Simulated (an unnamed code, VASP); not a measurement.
**CuSiO3 in two plane-wave programs**

Aim: how closely do two programs agree when they are given the same cell, functional and k mesh? The cell comes out of the VASP series on this material, whose earlier steps may have relaxed, scaled or displaced it; both programs get it as it stands.

Calculated with the unnamed code; plane waves, with VASP 6.6.1 beside it; zone-centre phonons at PBEsol.

**1. The starting structure**

The structure is orthorhombic, space group Pmma (No. 51). The conventional cell has a = 8.914 Å, b = 2.869 Å, c = 4.695 Å, α = 90.00°, β = 90.00°, γ = 90.00°. Nearest to Si lie 4 O at 1.64 to 1.67 Å. Cu has 4 O at 1.90 Å nearest. Nearest to O lie 1 Si at 1.64 Å and 2 Cu at 1.90 Å. O has 2 Si at 1.67 Å nearest. Farther neighbours and most contacts between anions are not listed.

Coordinates:

```xyz
10
Lattice="8.9140 0.0000 0.0000 0.0000 2.8689 0.0000 0.0000 0.0000 4.6955" Properties=species:S:1:pos:R:3 pbc="T T T"
Si    6.6855    1.4344    4.1651
Si    2.2285    1.4344    0.5304
Cu    4.4570    0.0000    2.3477
Cu    0.0000    0.0000    2.3477
O     5.3197    1.4344    3.2571
O     3.5943    1.4344    1.4383
O     8.0513    1.4344    3.2571
O     0.8627    1.4344    1.4383
O     2.2285    0.0000    4.3716
O     6.6855    0.0000    0.3239
```

**2. VASP: zone-centre phonons, PBEsol**

Second derivatives magnify differences that forces hide, and they need a tight electronic threshold.

Lines of VASP's logs that name or quote its potential files are left out.

INCAR reads:

```
SYSTEM = CuSiO3
PREC = Accurate
ENCUT = 520
EDIFF = 1E-08
NELM = 100
ISMEAR = 1
SIGMA = 0.2
LREAL = .FALSE.
ALGO = Normal
GGA = PS
NBANDS = 43
LASPH = .TRUE.
LORBIT = 11
LWAVE = .FALSE.
LCHARG = .FALSE.
KPAR = 8
IBRION = 8
ISIF = 2
```

POSCAR reads:

```
CuSiO3
1.0
    8.9139591707      0.0000000000      0.0000000000
    0.0000000000      2.8688644792      0.0000000000
    0.0000000000      0.0000000000      4.6954731614
Si Cu O
2 2 6
Direct
    0.7500000000      0.5000000000      0.8870391530
    0.2500000000      0.5000000000      0.1129608470
    0.5000000000      0.0000000000      0.5000000000
    0.0000000000      0.0000000000      0.5000000000
    0.5967789842      0.5000000000      0.6936744412
    0.4032210158      0.5000000000      0.3063255588
    0.9032210158      0.5000000000      0.6936744412
    0.0967789842      0.5000000000      0.3063255588
    0.2500000000      0.0000000000      0.9310257324
    0.7500000000      0.0000000000      0.0689742676
```

KPOINTS reads:

```
Automatic mesh
0
Gamma
4 10 7
0 0 0
```

The projector-augmented-wave data sets are Si, Cu and O (PBE family, release 64).

Launch:

```console
$ mpirun -np 8 vasp_std
```

Numbers of over 12 decimals in the logs are rounded to 6 here.

The log of the run:

```text
[banner, memory and clock lines left out]
running    8 mpi-ranks, on    1 nodes
 distrk:  each k-point on    1 cores,    8 groups
 distr:  one band on    1 cores,    1 groups

 POSCAR found type information on POSCAR SiCuO
 POSCAR found :  3 types and      10 ions
|                                                                             |
|           W    W    AA    RRRRR   N    N  II  N    N   GGGG   !!!           |
|           W    W   A  A   R    R  NN   N  II  NN   N  G    G  !!!           |
|           W    W  A    A  R    R  N N  N  II  N N  N  G       !!!           |
|           W WW W  AAAAAA  RRRRR   N  N N  II  N  N N  G  GGG   !            |
|           WW  WW  A    A  R   R   N   NN  II  N   NN  G    G                |
|           W    W  A    A  R    R  N    N  II  N    N   GGGG   !!!           |
|                                                                             |
|     For optimal performance we recommend to set                             |
|       NCORE = 2 up to number-of-cores-per-socket                            |
|     NCORE specifies how many cores store one orbital (NPAR=cpu/NCORE).      |
|     This setting can greatly improve the performance of VASP for DFT.       |
|     The default, NCORE=1 might be grossly inefficient on modern             |
|     multi-core architectures or massively parallel machines. Do your        |
|     Unfortunately you need to use the default for GW and RPA                |
|     calculations (for HF NCORE is supported but not extensively tested      |
|     yet).                                                                   |
|                                                                             |

|                                                                             |
|               ----> ADVICE to this user running VASP <----                  |
|                                                                             |
|     You enforced a specific xc type in the INCAR file but a different       |
|     [... a line on the potential file left out ...]
|     I HOPE YOU KNOW WHAT YOU ARE DOING!                                     |
|                                                                             |

 LDA part: xc-table for (Slater+PW92), standard interpolation
 POSCAR, INCAR and KPOINTS ok, starting setup
 FFT: planning ... GRIDC
 FFT: planning ... GRID_SOFT
 FFT: planning ... GRID
 WAVECAR not read
 entering main loop
       N       E                     dE             d eps       ncg     rms          rms(c)
DAV:   1     0.811069066207E+03    0.81107E+03   -0.30372E+04  6192   0.183E+03
DAV:   2     0.533973894689E+02   -0.75767E+03   -0.69055E+03  6852   0.469E+02
DAV:   3    -0.746769762678E+02   -0.12807E+03   -0.12423E+03  7742   0.214E+02
DAV:   4    -0.819689314544E+02   -0.72920E+01   -0.71917E+01  9400   0.537E+01
DAV:   5    -0.821395967645E+02   -0.17067E+00   -0.17003E+00  8600   0.761E+00    0.264E+01
DAV:   6    -0.735121606534E+02    0.86274E+01   -0.93767E+01  9269   0.128E+02    0.164E+01
DAV:   7    -0.693906197752E+02    0.41215E+01   -0.19006E+01  8174   0.146E+02    0.660E+00
DAV:   8    -0.696321727163E+02   -0.24155E+00   -0.43167E+00  9584   0.131E+01    0.254E+00
DAV:   9    -0.696002848414E+02    0.31888E-01   -0.18354E-01 10365   0.509E+00    0.788E-01
DAV:  10    -0.696005661455E+02   -0.28130E-03   -0.19368E-02  9112   0.130E+00    0.277E-01
DAV:  11    -0.696015887833E+02   -0.10226E-02   -0.61630E-03  9408   0.584E-01    0.142E-01
DAV:  12    -0.696013646852E+02    0.22410E-03   -0.87630E-04 10224   0.256E-01    0.669E-02
DAV:  13    -0.696014429685E+02   -0.78283E-04   -0.39216E-04  9224   0.144E-01    0.253E-02
DAV:  14    -0.696014338563E+02    0.91122E-05   -0.34245E-05  9600   0.527E-02    0.717E-03
DAV:  15    -0.696014352253E+02   -0.13690E-05   -0.99739E-06  8056   0.202E-02    0.273E-03
DAV:  16    -0.696014355745E+02   -0.34919E-06   -0.13591E-06  9792   0.749E-03    0.161E-03
DAV:  17    -0.696014355519E+02    0.22576E-07   -0.20981E-07  9376   0.352E-03    0.777E-04
DAV:  18    -0.696014355439E+02    0.80618E-08   -0.22370E-08  6104   0.252E-03
   1 F= -.69601436E+02 E0= -.69597380E+02  d E =-.121667E-01
 Linear response reoptimize wavefunctions to high precision
DAV:   1    -0.696014355469E+02   -0.29968E-08   -0.66991E-09  4632   0.971E-04
DAV:   2    -0.696014355472E+02   -0.30923E-09   -0.27938E-09  3840   0.461E-04
DAV:   3    -0.696014355473E+02   -0.73669E-10   -0.10135E-09  3776   0.264E-04
 Linear response DOF=          12
 Linear response progress:
  Degree of freedom:   1/ 12
       N       E                     dE             d eps       ncg     rms          rms(c)
[...]
RMM:   1    -0.378324956407E+00   -0.37832E+00    0.41451E-01 17264   0.339E+00
RMM:   2    -0.371252685467E+00    0.70723E-02   -0.11346E-02 11281   0.102E+00    0.389E-01
RMM:   3    -0.416636312050E+00   -0.45384E-01   -0.20573E-02 13059   0.118E+00    0.431E+00
RMM:   4    -0.400576845059E+00    0.16059E-01   -0.97267E-03 12021   0.972E-01    0.149E+00
RMM:   5    -0.381336516925E+00    0.19240E-01   -0.20924E-03 11379   0.464E-01    0.142E+00
RMM:   6    -0.376909923391E+00    0.44266E-02   -0.11267E-03 11840   0.277E-01    0.437E-01
RMM:   7    -0.374829309377E+00    0.20806E-02   -0.39037E-04 11976   0.166E-01    0.428E-01
[...]
RMM:  25    -0.374006075381E+00   -0.18540E-09   -0.12214E-07 17774   0.419E-04    0.584E-05
RMM:  26    -0.374006064343E+00    0.11038E-07   -0.67674E-08 18179   0.418E-04    0.122E-05
RMM:  27    -0.374006064927E+00   -0.58452E-09   -0.58852E-08 18524   0.417E-04    0.198E-05
 first order change of Fermi-energy  -0.92258E+00
 force on displaced ion       5 direction 3 : -15.783   0.000 -15.707
 Linear response progress:
  Degree of freedom:  10/ 12
       N       E                     dE             d eps       ncg     rms          rms(c)
RMM:   1    -0.385902468718E+00   -0.38590E+00    0.29653E-01 15927   0.249E+00
RMM:   2    -0.378955540294E+00    0.69469E-02   -0.71304E-03 13449   0.374E-01    0.167E-01
RMM:   3    -0.382943504582E+00   -0.39880E-02   -0.83432E-04 11835   0.369E-01    0.112E+00
RMM:   4    -0.381931159565E+00    0.10123E-02   -0.64071E-04 11441   0.244E-01    0.319E-01
RMM:   5    -0.382312304153E+00   -0.38114E-03   -0.70207E-04 11654   0.159E-01    0.499E-01
RMM:   6    -0.382084938003E+00    0.22737E-03   -0.16480E-04 12403   0.976E-02    0.109E-01
RMM:   7    -0.381829068700E+00    0.25587E-03   -0.42835E-05 12059   0.551E-02    0.180E-01
RMM:   8    -0.381707055292E+00    0.12201E-03   -0.20573E-05 12534   0.303E-02    0.296E-02
RMM:   9    -0.381699155037E+00    0.79003E-05   -0.79705E-06 12801   0.199E-02    0.554E-02
RMM:  10    -0.381686482998E+00    0.12672E-04   -0.31306E-06 13430   0.815E-03    0.898E-03
RMM:  11    -0.381684496378E+00    0.19866E-05   -0.62118E-07 13234   0.478E-03    0.214E-02
RMM:  12    -0.381681905930E+00    0.25904E-05   -0.86446E-07 13634   0.226E-03    0.635E-03
RMM:  13    -0.381681876629E+00    0.29302E-07   -0.62963E-07 13405   0.175E-03    0.862E-03
RMM:  14    -0.381680882398E+00    0.99423E-06   -0.60884E-07 13997   0.880E-04    0.410E-03
[...]
RMM:  28    -0.381679524002E+00    0.19046E-09   -0.39284E-07 19082   0.348E-04    0.533E-07
RMM:  29    -0.381679524138E+00   -0.13622E-09   -0.39238E-07 19204   0.348E-04    0.134E-06
RMM:  30    -0.381679524061E+00    0.77764E-10   -0.39414E-07 19310   0.348E-04    0.146E-07
RMM:  31    -0.381679524010E+00    0.50886E-10   -0.39288E-07 19455   0.348E-04    0.575E-07
RMM:  32    -0.381679524040E+00   -0.30203E-10   -0.39368E-07 19582   0.348E-04    0.225E-07
RMM:  33    -0.381679523962E+00    0.77804E-10   -0.39258E-07 19707   0.348E-04    0.204E-07
RMM:  34    -0.381679524019E+00   -0.56538E-10   -0.39363E-07 19813   0.348E-04    0.199E-07
RMM:  35    -0.381679523806E+00    0.21269E-09   -0.39199E-07 19901   0.348E-04    0.252E-08
 first order change of Fermi-energy  -0.27830E-05
 force on displaced ion       9 direction 1 :  -6.527   0.000   0.000
 Linear response progress:
  Degree of freedom:  11/ 12
       N       E                     dE             d eps       ncg     rms          rms(c)
RMM:   1    -0.365672352812E+00   -0.36567E+00    0.48716E-01 17931   0.246E+00
RMM:   2    -0.356554128781E+00    0.91182E-02   -0.13867E-02 16293   0.524E-01    0.309E-01
RMM:   3    -0.357657253599E+00   -0.11031E-02   -0.22016E-03 15277   0.189E-01    0.160E-01
RMM:   4    -0.359930544417E+00   -0.22733E-02   -0.17075E-03 15319   0.154E-01    0.274E-02
RMM:   5    -0.359939190269E+00   -0.86459E-05   -0.96993E-05 17027   0.433E-02    0.113E-02
RMM:   6    -0.359667991077E+00    0.27120E-03   -0.15601E-05 15200   0.165E-02    0.388E-03
RMM:   7    -0.359763003325E+00   -0.95012E-04   -0.18192E-06 15589   0.615E-03    0.960E-04
RMM:   8    -0.359753336095E+00    0.96672E-05   -0.26337E-07 16379   0.221E-03    0.469E-04
RMM:   9    -0.359743080169E+00    0.10256E-04   -0.10521E-07 16769   0.113E-03    0.144E-04
RMM:  10    -0.359744778378E+00   -0.16982E-05   -0.71889E-08 17582   0.529E-04    0.632E-05
RMM:  11    -0.359746590449E+00   -0.18121E-05   -0.70283E-08 18376   0.409E-04    0.113E-05
RMM:  12    -0.359746497595E+00    0.92855E-07   -0.70620E-08 19079   0.360E-04    0.383E-06
RMM:  13    -0.359746433310E+00    0.64284E-07   -0.72907E-08 19789   0.350E-04    0.148E-06
RMM:  14    -0.359746416928E+00    0.16382E-07   -0.73568E-08 20364   0.347E-04    0.786E-07
RMM:  15    -0.359746432683E+00   -0.15755E-07   -0.73524E-08 20648   0.345E-04    0.219E-07
RMM:  16    -0.359746433018E+00   -0.33549E-09   -0.73687E-08 20660   0.344E-04    0.121E-07
 first order change of Fermi-energy  -0.89215E-04
 force on displaced ion       9 direction 2 :   0.000 -30.482   0.009
 Linear response progress:
  Degree of freedom:  12/ 12
       N       E                     dE             d eps       ncg     rms          rms(c)
RMM:   1    -0.382094169696E+00   -0.38209E+00    0.35787E-01 13426   0.262E+00
RMM:   2    -0.369398323796E+00    0.12696E-01   -0.61418E-03 10590   0.495E-01    0.275E-01
RMM:   3    -0.370594258913E+00   -0.11959E-02   -0.33414E-03 11186   0.218E-01    0.130E-01
RMM:   4    -0.371660962181E+00   -0.10667E-02   -0.48073E-04  9508   0.109E-01    0.543E-02
RMM:   5    -0.372340980191E+00   -0.68002E-03   -0.35341E-04 10302   0.967E-02    0.181E-02
RMM:   6    -0.372310737561E+00    0.30243E-04   -0.47203E-05 10196   0.395E-02    0.976E-03
RMM:   7    -0.372165347352E+00    0.14539E-03   -0.67005E-06 10147   0.213E-02    0.276E-03
RMM:   8    -0.372201797822E+00   -0.36450E-04   -0.75098E-06 11114   0.688E-03    0.128E-03
RMM:   9    -0.372201611107E+00    0.18671E-06   -0.38580E-07 11518   0.216E-03    0.656E-04
RMM:  10    -0.372203703121E+00   -0.20920E-05   -0.14312E-06 11210   0.124E-03    0.153E-04
RMM:  11    -0.372204622824E+00   -0.91970E-06   -0.12943E-06 11634   0.664E-04    0.876E-05
RMM:  12    -0.372205041429E+00   -0.41861E-06   -0.99198E-07 11449   0.500E-04    0.201E-05
RMM:  13    -0.372205074788E+00   -0.33359E-07   -0.98642E-07 12852   0.393E-04    0.847E-06
RMM:  14    -0.372205067940E+00    0.68485E-08   -0.89794E-07 12872   0.359E-04    0.271E-06
RMM:  15    -0.372205076501E+00   -0.85613E-08   -0.92542E-07 13524   0.351E-04    0.126E-06
RMM:  16    -0.372205061353E+00    0.15148E-07   -0.91953E-07 13692   0.349E-04    0.557E-07
RMM:  17    -0.372205063553E+00   -0.21999E-08   -0.93104E-07 14049   0.348E-04    0.198E-07
RMM:  18    -0.372205062006E+00    0.15470E-08   -0.94225E-07 14083   0.347E-04    0.182E-07
RMM:  19    -0.372205061277E+00    0.72850E-09   -0.93580E-07 14334   0.347E-04    0.977E-08
 first order change of Fermi-energy   0.45183E+00
 force on displaced ion       9 direction 3 :  -0.000   0.000 -17.123
 Linear response finished
```

Hardware: 8 MPI ranks of AMD EPYC 9R45 (Zen 5), shared host.

[end of part 1 of 3]

[Lines on the potential files, build, host, timing and source positions are cut from VASP's logs without a mark.]

[Logs are printed without paths, hosts, clocks, repeated set-up lines and the standing remarks that a program may print on its own settings, such as how far it seeks lower states.]

[Hosts, paths, dates, database ids (printed as entryN), source tags and the programs' standing remarks are cut or masked in the printed files.]
